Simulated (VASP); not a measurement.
# RaF2 (Fm-3m) in VASP: a series of runs, part 2 of 2

VASP 6.6.1. The steps go on from the part before.

**3. Single point, PBE, non-collinear spin, zero start, spin-orbit coupling**

This run uses another cell than the first one, of 21.52 Å³/atom.

INCAR reads:

```
PREC     = Accurate       # precision mode
ENCUT    = 520            # plane-wave cutoff, eV
EDIFF    = 1E-6           # SCF threshold, eV
ISMEAR   = 0              # smearing method
SIGMA    = 0.01           # smearing width, eV
LREAL    = F              # projectors in reciprocal space
LASPH    = T              # aspherical terms in the spheres
NELM     = 150            # most SCF steps
ALGO     = Normal         # electronic algorithm
ISIF     = 2              # what is computed and relaxed
LWAVE    = F              # write WAVECAR
LCHARG   = F              # write CHGCAR
LNONCOLLINEAR= T              # non-collinear magnetism
MAGMOM   = 0 0 0 0 0 0 0 0 0 # initial moments
LORBIT   = 11             # projections on sites
LSORBIT  = T              # spin-orbit coupling
GGA_COMPAT= F            
LORBMOM  = T            
GGA      = PE             # functional
NBANDS   = 37             # bands
```

KPOINTS reads:

```
Automatic mesh
0
Gamma
  6 6 6
```

POSCAR reads:

```
RaF2
1.0
    0.0000000000      3.1840000000      3.1840000000
    3.1840000000      0.0000000000      3.1840000000
    3.1840000000      3.1840000000      0.0000000000
Ra F
1 2
Direct
    0.0000000000      0.0000000000      0.0000000000
    0.2500000000      0.2500000000      0.2500000000
    0.7500000000      0.7500000000      0.7500000000
```

Potentials or basis: VASP PAW PBE potentials, release 64 (Ra_sv, F).

Run with:

```sh
$ cat potpaw_PBE.64/Ra_sv/POTCAR potpaw_PBE.64/F/POTCAR > POTCAR
$ mpirun -np 1 vasp_ncl > vasp.out
```

OUTCAR:

```text
PREC = Accurate
   ENCUT = 520
   EDIFF = 1E-6
   ISMEAR = 0
   LREAL = F
   LASPH = T
   NELM = 150
   ISIF = 2
   LNONCOLLINEAR = T
   LORBIT = 11
   LSORBIT = T
   GGA = PE

 ion  position               nearest neighbor table
   1  0.000  0.000  0.000-   3 2.76   3 2.76   3 2.76   2 2.76   2 2.76   2 2.76   3 2.76   2 2.76

   2  0.250  0.250  0.250-   1 2.76   1 2.76   1 2.76   1 2.76
   3  0.750  0.750  0.750-   1 2.76   1 2.76   1 2.76   1 2.76

  LATTYP: Found a face centered cubic cell.
 ALAT       =     6.3680000000

  Lattice vectors:

 A1 = (   0.0000000000,   3.1840000000,   3.1840000000)
 A2 = (   3.1840000000,   0.0000000000,   3.1840000000)
 A3 = (   3.1840000000,   3.1840000000,   0.0000000000)

Analysis of symmetry for initial positions (statically):
=====================================================================
 Subroutine PRICEL returns:
 Original cell was already a primitive cell.

 Routine SETGRP: Setting up the symmetry group for a
 face centered cubic supercell.

 Subroutine GETGRP returns: Found 48 space group operations
 (whereof 48 operations were pure point group operations)
 out of a pool of 48 trial point group operations.

The static configuration has the point symmetry O_h .

Analysis of symmetry for dynamics (positions and initial velocities):
=====================================================================
 Subroutine PRICEL returns:
 Original cell was already a primitive cell.

 Routine SETGRP: Setting up the symmetry group for a
 face centered cubic supercell.

 Subroutine GETGRP returns: Found 48 space group operations
 (whereof 48 operations were pure point group operations)
[... 835 lines left out ...]
 ------------------------------------------------
           -0.000  -0.000  -0.000  -0.000

 orbital moment (y)

 # of ion     p       d       f       tot
 ------------------------------------------------
  1         0.000  -0.000  -0.000  -0.000
  2         0.000   0.000   0.000   0.000
  3         0.000   0.000   0.000   0.000
 ------------------------------------------------
            0.000  -0.000  -0.000   0.000

 orbital moment (z)

 # of ion     p       d       f       tot
 ------------------------------------------------
  1         0.000  -0.000  -0.000  -0.000
  2         0.000   0.000   0.000   0.000
  3         0.000   0.000   0.000   0.000
 ------------------------------------------------
            0.000  -0.000  -0.000  -0.000

 Spin-Orbit-Coupling matrix elements

 Ion:    1  E_soc:     -2.7054089
 l=   1
     0.0000000    -0.4502531    -0.4502531
    -0.4502531     0.0000000    -0.4502531
    -0.4502531    -0.4502531     0.0000000
 l=   2
     0.0000000    -0.0001859     0.0000000    -0.0001859    -0.0004499
    -0.0001859     0.0000000    -0.0003374    -0.0001859    -0.0001125
     0.0000000    -0.0003374     0.0000000    -0.0003374     0.0000000
    -0.0001859    -0.0001859    -0.0003374     0.0000000    -0.0001125
    -0.0004499    -0.0001125     0.0000000    -0.0001125     0.0000000
 l=   3
     0.0000000    -0.0000015     0.0000000     0.0000000     0.0000000    -0.0000008    -0.0000092
    -0.0000015     0.0000000    -0.0000025     0.0000000    -0.0000025    -0.0000040    -0.0000015
     0.0000000    -0.0000025     0.0000000    -0.0000070     0.0000005    -0.0000010     0.0000000
     0.0000000     0.0000000    -0.0000070     0.0000000    -0.0000070     0.0000000     0.0000000
[... 29 lines left out ...]
 l=   2
     0.0000000     0.0000000     0.0000000     0.0000000     0.0000000
     0.0000000     0.0000000     0.0000000     0.0000000     0.0000000
     0.0000000     0.0000000     0.0000000     0.0000000     0.0000000
     0.0000000     0.0000000     0.0000000     0.0000000     0.0000000
     0.0000000     0.0000000     0.0000000     0.0000000     0.0000000
 l=   3
     0.0000000     0.0000000     0.0000000     0.0000000     0.0000000     0.0000000     0.0000000
     0.0000000     0.0000000     0.0000000     0.0000000     0.0000000     0.0000000     0.0000000
     0.0000000     0.0000000     0.0000000     0.0000000     0.0000000     0.0000000     0.0000000
     0.0000000     0.0000000     0.0000000     0.0000000     0.0000000     0.0000000     0.0000000
     0.0000000     0.0000000     0.0000000     0.0000000     0.0000000     0.0000000     0.0000000
     0.0000000     0.0000000     0.0000000     0.0000000     0.0000000     0.0000000     0.0000000
     0.0000000     0.0000000     0.0000000     0.0000000     0.0000000     0.0000000     0.0000000

 total charge

# of ion       s       p       d       f       tot
--------------------------------------------------
    1        1.973   5.510   0.150   0.059   7.691
    2        1.736   4.354   0.000   0.000   6.090
    3        1.736   4.354   0.000   0.000   6.090
--------------------------------------------------
tot          5.444  14.218   0.150   0.059  19.871

 magnetization (x)

# of ion       s       p       d       f       tot
--------------------------------------------------
    1       -0.000   0.000  -0.000   0.000  -0.000
    2        0.000   0.000   0.000   0.000   0.000
    3        0.000   0.000   0.000   0.000   0.000
--------------------------------------------------
tot          0.000   0.000  -0.000   0.000   0.000

 magnetization (y)

# of ion       s       p       d       f       tot
--------------------------------------------------
    1       -0.000   0.000  -0.000  -0.000  -0.000
    2        0.000   0.000   0.000   0.000   0.000
    3       -0.000   0.000   0.000   0.000  -0.000
--------------------------------------------------
tot         -0.000   0.000  -0.000  -0.000   0.000

 magnetization (z)

# of ion       s       p       d       f       tot
--------------------------------------------------
    1       -0.000   0.000  -0.000  -0.000  -0.000
    2       -0.000   0.000   0.000   0.000   0.000
    3        0.000  -0.000   0.000   0.000  -0.000
--------------------------------------------------
tot         -0.000   0.000  -0.000  -0.000  -0.000
```

stdout:

```text
POSCAR found type information on POSCAR RaF
 POSCAR found :  2 types and       3 ions
 scaLAPACK will be used
 LDA part: xc-table for (Slater+PW92), standard interpolation
 POSCAR, INCAR and KPOINTS ok, starting setup
 FFT: planning ... GRIDC
 FFT: planning ... GRID_SOFT
 FFT: planning ... GRID
 WAVECAR not read
 entering main loop
```

Run time: 72 s. Hardware: 1 thread of AMD EPYC 9R45 (Zen 5), shared host; peak memory 0.37 GiB.

What came out:

```
Free energy                                           : -17.6668 eV
Pressure                                              : 1.8 GPa
Net moment                                            : 0.00 μB per cell
Valence electrons inside the program's atomic spheres : Ra 7.69; F 6.09
```

Moments on the atoms (μB; x, y, z):
```
Ra  0.00 0.00 0.00
F   0.00 0.00 0.00
F   0.00 0.00 0.00
```
